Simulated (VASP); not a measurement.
# LaP (Fm-3m) in VASP: a series of runs

LaP is run at these levels: PBEsol; tasks: single point.

Everything below comes from runs of VASP 6.6.1. Logs are shortened: lines on timing, memory, paths and dates and some standing lists are left out, and cuts for length are marked.

## Step 1: The cell of the first run

The structure is cubic, space group Fm-3m (No. 225). The conventional cell has a = 5.694 Å, b = 5.694 Å, c = 5.694 Å, α = 90.00°, β = 90.00°, γ = 90.00°. Within 3.8 Å of La (site symmetry m-3m) lie 6 P at 2.85 Å. P (site symmetry m-3m) has 6 La at 2.85 Å within 3.8 Å.

## Step 2: Single point, PBEsol

INCAR

```
  PREC = Accurate
  ENCUT = 520
  EDIFF = 1E-6
  ISMEAR = -1
  SIGMA = 0.08
  LREAL = F
  LASPH = T
  NELM = 100
  ALGO = Normal
  ISIF = 2
  LWAVE = F
  LCHARG = F
  GGA = PS
  NBANDS = 15
```

KPOINTS

```
regular mesh
0
Gamma
  14 14 14
```

POSCAR

```
LaP
1.0
    0.0000000000      2.8471545025      2.8471545025
    2.8471545025      0.0000000000      2.8471545025
    2.8471545025      2.8471545025      0.0000000000
La P
1 1
Direct
    0.0000000000      0.0000000000      0.0000000000
    0.5000000000      0.5000000000      0.5000000000
```

Potentials or basis: VASP PAW PBE potentials, release 64 (La, P).

Run with:

```bash
$ cat potpaw_PBE.64/La/POTCAR potpaw_PBE.64/P/POTCAR > POTCAR
$ mpirun -np 1 vasp_std > vasp.out
```

OUTCAR:

```text
PREC = Accurate
   ENCUT = 520
   EDIFF = 1E-6
   ISMEAR = -1
   LREAL = F
   LASPH = T
   NELM = 100
   ISIF = 2
   GGA = PS

 ion  position               nearest neighbor table
   1  0.000  0.000  0.000-   2 2.85   2 2.85   2 2.85   2 2.85   2 2.85   2 2.85
   2  0.500  0.500  0.500-   1 2.85   1 2.85   1 2.85   1 2.85   1 2.85   1 2.85

  LATTYP: Found a face centered cubic cell.
 ALAT       =     5.6943090050

  Lattice vectors:

 A1 = (   0.0000000000,   2.8471545025,   2.8471545025)
 A2 = (   2.8471545025,   0.0000000000,   2.8471545025)
 A3 = (   2.8471545025,   2.8471545025,   0.0000000000)

Analysis of symmetry for initial positions (statically):
=====================================================================
 Subroutine PRICEL returns:
 Original cell was already a primitive cell.

 Routine SETGRP: Setting up the symmetry group for a
 face centered cubic supercell.

 Subroutine GETGRP returns: Found 48 space group operations
 (whereof 48 operations were pure point group operations)
 out of a pool of 48 trial point group operations.

The static configuration has the point symmetry O_h .

Analysis of symmetry for dynamics (positions and initial velocities):
=====================================================================
 Subroutine PRICEL returns:
 Original cell was already a primitive cell.

 Routine SETGRP: Setting up the symmetry group for a
 face centered cubic supercell.

 Subroutine GETGRP returns: Found 48 space group operations
 (whereof 48 operations were pure point group operations)
 out of a pool of 48 trial point group operations.

The dynamic configuration has the point symmetry O_h .

 Subroutine INISYM returns: Found 48 space group operations
 (whereof 48 operations are pure point group operations),
 and found     1 'primitive' translations

----------------------------------------------------------------------------------------

                                     Primitive cell

  volume of cell :      46.1597

  direct lattice vectors                    reciprocal lattice vectors
     0.000000000  2.847154503  2.847154503    -0.175613933  0.175613933  0.175613933
     2.847154503  0.000000000  2.847154503     0.175613933 -0.175613933  0.175613933
     2.847154503  2.847154503  0.000000000     0.175613933  0.175613933 -0.175613933

  length of vectors
     4.026484512  4.026484512  4.026484512     0.304172254  0.304172254  0.304172254

  position of ions in fractional coordinates (direct lattice)
     0.000000000  0.000000000  0.000000000
     0.500000000  0.500000000  0.500000000

  ion indices of the primitive-cell ions
   primitive index   ion index
                 1           1
                 2           2

----------------------------------------------------------------------------------------

 KPOINTS: regular mesh

Automatic generation of k-mesh.
 Grid dimensions read from file:
 generate k-points for:   14   14   14

 Generating k-lattice:

  Cartesian coordinates                     Fractional coordinates (reciprocal lattice)
    -0.012543852  0.012543852  0.012543852     0.071428571  0.000000000  0.000000000
     0.012543852 -0.012543852  0.012543852     0.000000000  0.071428571  0.000000000
     0.012543852  0.012543852 -0.012543852     0.000000000  0.000000000  0.071428571

  Length of vectors
     0.021726590  0.021726590  0.021726590

  Shift w.r.t. Gamma in fractional coordinates (k-lattice)
     0.000000000  0.000000000  0.000000000

 Subroutine IBZKPT returns following result:
 ===========================================

 Found    104 irreducible k-points:

 Following reciprocal coordinates:
            Coordinates               Weight
  0.000000  0.000000  0.000000      1.000000
  0.071429  0.000000  0.000000      8.000000
  0.142857  0.000000  0.000000      8.000000
  0.214286  0.000000  0.000000      8.000000
  0.285714  0.000000  0.000000      8.000000
  0.357143  0.000000  0.000000      8.000000
[... 16 lines left out ...]
  0.214286  0.142857  0.000000     24.000000
  0.285714  0.142857  0.000000     24.000000
 [... further k-points ...]
   k-points           NKPTS =    104   k-points in BZ     NKDIM =    104   number of bands    NBANDS=     15
   number of dos      NEDOS =    301   number of ions     NIONS =      2
   total plane-waves  NPLWV =  27000
   dimension x,y,z NGX =    30 NGY =   30 NGZ =   30
   dimension x,y,z NGXF=    60 NGYF=   60 NGZF=   60
   ions per type =               1   1
   NGX,Y,Z   is equivalent  to a cutoff of  12.39, 12.39, 12.39 a.u.
   NGXF,Y,Z  is equivalent  to a cutoff of  24.77, 24.77, 24.77 a.u.
 SYSTEM =  unknown system
   PREC   = accura    normal or accurate (medium, high low for compatibility)
   ISTART =      0    job   : 0-new  1-cont  2-samecut
   ICHARG =      2    charge: 1-file 2-atom 10-const
   ISPIN  =      1    spin polarized calculation?
   LNONCOLLINEAR =      F non collinear calculations
   LSORBIT =      F    spin-orbit coupling
[... 62 lines left out ...]
      3      -6.5830      2.00000
      4      -6.5829      2.00000
      5      -1.4739      2.00000
      6       8.1569      0.65127
      7       8.1569      0.65127
      8       8.1569      0.65127
      9       9.6850      0.00000
     10       9.6850      0.00000
     11       9.6850      0.00000
     12      10.7866      0.00000
     13      10.7866      0.00000
     14      11.2218      0.00000
     15      12.1749      0.00000

 k-point     2 :       0.0714    0.0000    0.0000
  band No.  band energies     occupation
      1     -23.0918      2.00000
      2      -6.6675      2.00000
      3      -6.5874      2.00000
      4      -6.5874      2.00000
      5      -1.3558      2.00000
      6       7.8632      1.89991
      7       7.9354      1.77014
      8       7.9354      1.77014
      9       9.7187      0.00000
     10       9.7845      0.00000
     11       9.7845      0.00000
     12      10.9908      0.00000
     13      10.9908      0.00000
     14      11.3389      0.00000
     15      12.1769      0.00000

 k-point     3 :       0.1429    0.0000    0.0000
  band No.  band energies     occupation
      1     -23.0763      2.00000
      2      -6.8887      2.00000
      3      -6.6000      2.00000
      4      -6.6000      2.00000
      5      -1.0364      2.00000
      6       7.2040      1.99997
      7       7.4657      1.99927
      8       7.4657      1.99927
      9       9.7796      0.00000
     10      10.0405      0.00000
     11      10.0405      0.00000
     12      11.3818      0.00000
     13      11.3818      0.00000
     14      11.5845      0.00000
     15      12.1787      0.00000

 k-point     4 :       0.2143    0.0000    0.0000
  band No.  band energies     occupation
      1     -23.0537      2.00000
      2      -7.1765      2.00000
      3      -6.6179      2.00000
      4      -6.6179      2.00000
      5      -0.5938      2.00000
      6       6.4464      2.00000
      7       6.9707      2.00000
      8       6.9707      2.00000
      9       9.9004      0.00000
     10      10.4092      0.00000
     11      10.4092      0.00000
     12      11.6719      0.00000
     13      11.6719      0.00000
     14      11.8100      0.00000
     15      12.1828      0.00000
[... 307 lines left out ...]
 k-point    22 :       0.1429    0.1429    0.0000
  band No.  band energies     occupation
      1     -23.0694      2.00000
      2      -6.8744      2.00000
      3      -6.6551      2.00000
      4      -6.6551      2.00000
      5      -0.9656      2.00000
      6       6.4953      2.00000
      7       7.8914      1.86060
      8       7.8914      1.86060
      9       8.9808      0.00003
     10      10.5585      0.00000
     11      10.5585      0.00000
     12      10.9482      0.00000
     13      11.5193      0.00000
     14      11.6160      0.00000
     15      12.1901      0.00000

 k-point    23 :       0.2143    0.1429    0.0000
  band No.  band energies     occupation
      1     -23.0526      2.00000
      2      -7.0514      2.00000
      3      -6.6881      2.00000
      4      -6.6752      2.00000
      5      -0.7215      2.00000
      6       6.0763      2.00000
      7       7.6035      1.99591
      8       7.6883      1.98824
      9       8.9230      0.00007
     10      10.8379      0.00000
     11      10.8629      0.00000
     12      11.2041      0.00000
     13      11.6529      0.00000
     14      11.7605      0.00000
     15      12.1899      0.00000

 k-point    24 :       0.2857    0.1429    0.0000
  band No.  band energies     occupation
      1     -23.0307      2.00000
      2      -7.2848      2.00000
      3      -6.7160      2.00000
      4      -6.6949      2.00000
      5      -0.4121      2.00000
      6       5.7359      2.00000
      7       7.1079      1.99999
      8       7.3111      1.99989
      9       9.1176      0.00001
     10      11.0664      0.00000
     11      11.1705      0.00000
     12      11.5354      0.00000
     13      11.7777      0.00000
     14      11.9033      0.00000
     15      12.1813      0.00000

 [... further k-points ...]

------------------------ aborting loop because EDIFF is reached ----------------------------------------

  FORCE on cell =-STRESS in cart. coord.  units (eV):
  Direction    XX          YY          ZZ          XY          YZ          ZX
  --------------------------------------------------------------------------------------
  -------------------------------------------------------------------------------------
  Total        4.2977843      4.2977843      4.2977843      0.0000000      0.0000000     -0.0000000
  in kB      149.1736432    149.1736432    149.1736432      0.0000000      0.0000000     -0.0000000
  external PRESSURE =     149.1736432 kB  Pullay stress =       0.0000000 kB

 VOLUME and BASIS-vectors are now :
 -----------------------------------------------------------------------------
  energy-cutoff  :      520.00
  volume of cell :       46.16
      direct lattice vectors                 reciprocal lattice vectors
     0.000000000  2.847154503  2.847154503    -0.175613933  0.175613933  0.175613933
     2.847154503  0.000000000  2.847154503     0.175613933 -0.175613933  0.175613933
     2.847154503  2.847154503  0.000000000     0.175613933  0.175613933 -0.175613933

 POSITION                                       TOTAL-FORCE (eV/Angst)
 -----------------------------------------------------------------------------------
      0.00000      0.00000      0.00000        -0.000000     -0.000000     -0.000000
      2.84715      2.84715      2.84715         0.000000      0.000000      0.000000
 -----------------------------------------------------------------------------------
    total drift:                               -0.000000      0.000000      0.000000

  FREE ENERGIE OF THE ION-ELECTRON SYSTEM (eV)
  ---------------------------------------------------
  free  energy   TOTEN  =       -13.9299777108 eV

  energy  without entropy=      -13.9230181177  energy(sigma->0) =      -13.92649791
```

Run time: 38 s. Hardware: 1 thread of Intel Xeon 6975P-C (Granite Rapids), shared host; peak memory 0.24 GiB.

What came out:

* Free energy: -13.9300 eV
* Pressure: 14.9 GPa
* Band gap on the k mesh: zero (bands 8 and 9 overlap by 0.18 eV)

Caveat: the cell stands under pressure; semilocal functionals underestimate gaps, and a narrow one can read as zero; the PAW data sets were made with another functional, which shifts forces and pressure a little; spin-orbit coupling is left out, which moves the levels of the heavy elements.

## Step 3: Single point, PBEsol

This run uses another cell than the first one, of 24.05 Å³/atom.

INCAR

```
ALGO = Normal
EDIFF = 1E-6
ENCUT = 520
GGA = PS
ISIF = 2
ISMEAR = -1
LASPH = True
LCHARG = False
LREAL = False
LWAVE = False
NBANDS = 15
NELM = 100
PREC = Accurate
SIGMA = 0.08
```

KPOINTS

```
k-points
0
Gamma
  14 14 14
```

POSCAR

```
LaP
1.0
    0.0000000000      2.8864694040      2.8864694040
    2.8864694040      0.0000000000      2.8864694040
    2.8864694040      2.8864694040      0.0000000000
La P
1 1
Direct
    0.0000000000      0.0000000000      0.0000000000
    0.5000000000      0.5000000000      0.5000000000
```

Potentials or basis: VASP PAW PBE potentials, release 64 (La, P).

Run with:

```bash
$ cat potpaw_PBE.64/La/POTCAR potpaw_PBE.64/P/POTCAR > POTCAR
$ mpirun -np 1 vasp_std > vasp.out
```

It took 40 s on 1 thread of Intel Xeon 6975P-C (Granite Rapids), shared host; peak memory 0.24 GiB.

The run converged. Its results:

| Item | Value |
| --- | --- |
| Free energy | -14.0795 eV |
| Pressure | 9.9 GPa |
| Band gap on the k mesh | zero (bands 8 and 9 overlap by 0.22 eV) |

Levels at points of the mesh, in eV from the Fermi level:
```csv
k point,band 6,band 7,band 8,band 9,band 10,band 11
"(0.00, 0.00, 0.00)",0.06,0.06,0.06,1.63,1.63,1.63
"(0.50, 0.00, 0.00)",-3.46,-2.03,-2.03,2.77,3.24,3.24
"(0.50, 0.50, 0.00)",-0.64,-0.56,-0.01,-0.01,3.48,3.52
```

Caveat: the cell stands under pressure; semilocal functionals underestimate gaps, and a narrow one can read as zero; the PAW data sets were made with another functional, which shifts forces and pressure a little; spin-orbit coupling is left out, which moves the levels of the heavy elements.

## Step 4: Single point, PBEsol

This run uses another cell than the first one, of 24.71 Å³/atom.

INCAR

```
PREC = Accurate ; ENCUT = 520
EDIFF = 1E-6 ; ISMEAR = -1
SIGMA = 0.08 ; LREAL = F
LASPH = T ; NELM = 80
ALGO = Normal ; ISIF = 2
LWAVE = F ; LCHARG = F
GGA = PS ; NBANDS = 15
```

KPOINTS

```
regular mesh
0
Gamma
  14 14 14
```

POSCAR

```
LaP
1.0
    0.0000000000      2.9128063462      2.9128063462
    2.9128063462      0.0000000000      2.9128063462
    2.9128063462      2.9128063462      0.0000000000
La P
1 1
Direct
    0.0000000000      0.0000000000      0.0000000000
    0.5000000000      0.5000000000      0.5000000000
```

Run with:

```bash
$ cat potpaw_PBE.64/La/POTCAR potpaw_PBE.64/P/POTCAR > POTCAR
$ mpirun -np 1 vasp_std > vasp.out
```

Run time: 31 s. Hardware: 1 thread of Intel Xeon 6975P-C (Granite Rapids), shared host; peak memory 0.25 GiB.

The run converged. Its results:

```yaml
Free_energy: -14.1492 eV
Pressure: 6.9 GPa
Band_gap_on_the_k_mesh: zero (bands 8 and 9 overlap by 0.24 eV)
```

Levels at points of the mesh, in eV from the Fermi level:
```
           k point  band 4  band 5  band 6  band 7  band 8  band 9  band 10  band 11  band 12  band 13
(0.00, 0.00, 0.00)  -14.92   -9.43    0.06    0.06    0.06    1.64     1.64     1.64     2.65     2.65
(0.50, 0.00, 0.00)  -14.99   -7.49   -3.39   -1.96   -1.96    2.72     3.16     3.16     3.55     3.55
(0.50, 0.50, 0.00)  -15.21   -9.09   -0.72   -0.48   -0.05   -0.05     3.37     3.41     3.52     3.52
```

Caveat: the cell stands under pressure; semilocal functionals underestimate gaps, and a narrow one can read as zero; the PAW data sets were made with another functional, which shifts forces and pressure a little; spin-orbit coupling is left out, which moves the levels of the heavy elements.

## Step 5: Single point, PBEsol

This run uses another cell than the first one, of 25.47 Å³/atom.

INCAR

```
PREC     = Accurate       # precision mode
ENCUT    = 520            # plane-wave cutoff, eV
EDIFF    = 1E-7           # SCF threshold, eV
ISMEAR   = -1             # smearing method
SIGMA    = 0.08           # smearing width, eV
LREAL    = F              # projectors in reciprocal space
LASPH    = T              # aspherical terms in the spheres
NELM     = 80             # most SCF steps
ALGO     = Normal         # electronic algorithm
ISIF     = 2              # what is computed and relaxed
LWAVE    = F              # write WAVECAR
LCHARG   = T              # write CHGCAR
GGA      = PS             # functional
LELF     = T              # ELF
LVHAR    = T            
NBANDS   = 15             # bands
```

KPOINTS

```
Automatic mesh
0
Gamma
  14 14 14
```

POSCAR

```
LaP
1.0
    0.0000000000      2.9423273241      2.9423273241
    2.9423273241      0.0000000000      2.9423273241
    2.9423273241      2.9423273241      0.0000000000
La P
1 1
Direct
    0.0000000000      0.0000000000      0.0000000000
    0.5000000000      0.5000000000      0.5000000000
```

Run with:

```bash
$ cat potpaw_PBE.64/La/POTCAR potpaw_PBE.64/P/POTCAR > POTCAR
$ mpirun -np 1 vasp_std > vasp.out
```

Wall time 36 s (1 thread of Intel Xeon 6975P-C (Granite Rapids), shared host); peak memory 0.25 GiB.

Results (log left out):

```yaml
Free_energy: -14.2006 eV
Pressure: 4.0 GPa
Band_gap_on_the_k_mesh: zero (bands 8 and 9 overlap by 0.20 eV)
```

Levels at points of the mesh, in eV from the Fermi level:
```csv
k point,band 4,band 5,band 6,band 7,band 8,band 9,band 10,band 11,band 12,band 13
"(0.00, 0.00, 0.00)",-15.03,-9.37,0.06,0.06,0.06,1.66,1.66,1.66,2.62,2.62
"(0.50, 0.00, 0.00)",-15.10,-7.57,-3.32,-1.89,-1.89,2.65,3.05,3.05,3.42,3.42
"(0.50, 0.50, 0.00)",-15.29,-9.01,-0.81,-0.40,-0.09,-0.09,3.25,3.28,3.38,3.38
```

Caveat: the cell stands under pressure; semilocal functionals underestimate gaps, and a narrow one can read as zero; the PAW data sets were made with another functional, which shifts forces and pressure a little; spin-orbit coupling is left out, which moves the levels of the heavy elements.

## Step 6: Single point, PBEsol

This run uses another cell than the first one, of 26.06 Å³/atom.

INCAR

```
  ALGO = Normal
  EDIFF = 1E-7
  ENCUT = 520
  GGA = PS
  ISIF = 2
  ISMEAR = -1
  LASPH = True
  LCHARG = True
  LELF = True
  LREAL = False
  LVHAR = True
  LWAVE = False
  NBANDS = 15
  NELM = 80
  PREC = Accurate
  SIGMA = 0.08
```

KPOINTS

```
k-points
0
Gamma
  14 14 14
```

POSCAR

```
LaP
1.0
    0.0000000000      2.9646481692      2.9646481692
    2.9646481692      0.0000000000      2.9646481692
    2.9646481692      2.9646481692      0.0000000000
La P
1 1
Direct
    0.0000000000      0.0000000000      0.0000000000
    0.5000000000      0.5000000000      0.5000000000
```

Potentials or basis: VASP PAW PBE potentials, release 64 (La, P).

Run with:

```bash
$ cat potpaw_PBE.64/La/POTCAR potpaw_PBE.64/P/POTCAR > POTCAR
$ mpirun -np 1 vasp_std > vasp.out
```

It took 36 s on 1 thread of Intel Xeon 6975P-C (Granite Rapids), shared host; peak memory 0.25 GiB.

Results (log left out):

| Property | Result |
| --- | --- |
| Free energy | -14.2222 eV |
| Pressure | 1.9 GPa |
| Band gap on the k mesh | zero (bands 8 and 9 overlap by 0.21 eV) |

Levels at points of the mesh, in eV from the Fermi level:
```
           k point  band 6  band 7  band 8  band 9  band 10  band 11
(0.00, 0.00, 0.00)    0.05    0.05    0.05    1.66     1.66     1.66
(0.50, 0.00, 0.00)   -3.27   -1.84   -1.84    2.59     2.97     2.97
(0.50, 0.50, 0.00)   -0.87   -0.34   -0.12   -0.12     3.15     3.19
```

Caveat: semilocal functionals underestimate gaps, and a narrow one can read as zero; the PAW data sets were made with another functional, which shifts forces and pressure a little; spin-orbit coupling is left out, which moves the levels of the heavy elements.

## Step 7: The runs side by side

| cell | gap on the mesh (eV) | pressure (GPa) |
| --- | --- | --- |
| a = 4.026 Å, angles 60.0°, 2 atoms | none | 14.9 |
| a = 4.082 Å, angles 60.0°, 2 atoms | none | 9.9 |
| a = 4.119 Å, angles 60.0°, 2 atoms | none | 6.9 |
| a = 4.161 Å, angles 60.0°, 2 atoms | none | 4.0 |
| a = 4.193 Å, angles 60.0°, 2 atoms | none | 1.9 |

Alike in all rows: task single point; level PBEsol; potentials or basis VASP PAW PBE potentials, release 64 (La, P); no spin polarisation; k mesh 14 × 14 × 14; cutoff (eV) 520; smearing fermi-dirac 0.08 eV.

Caveats: semilocal functionals underestimate gaps, and a narrow one can read as zero; the PAW data sets were made with another functional, which shifts forces and pressure a little; spin-orbit coupling is left out, which moves the levels of the heavy elements; the cell stands under pressure (at least some runs).

Absolute energies hang on the potentials; compare differences alone.
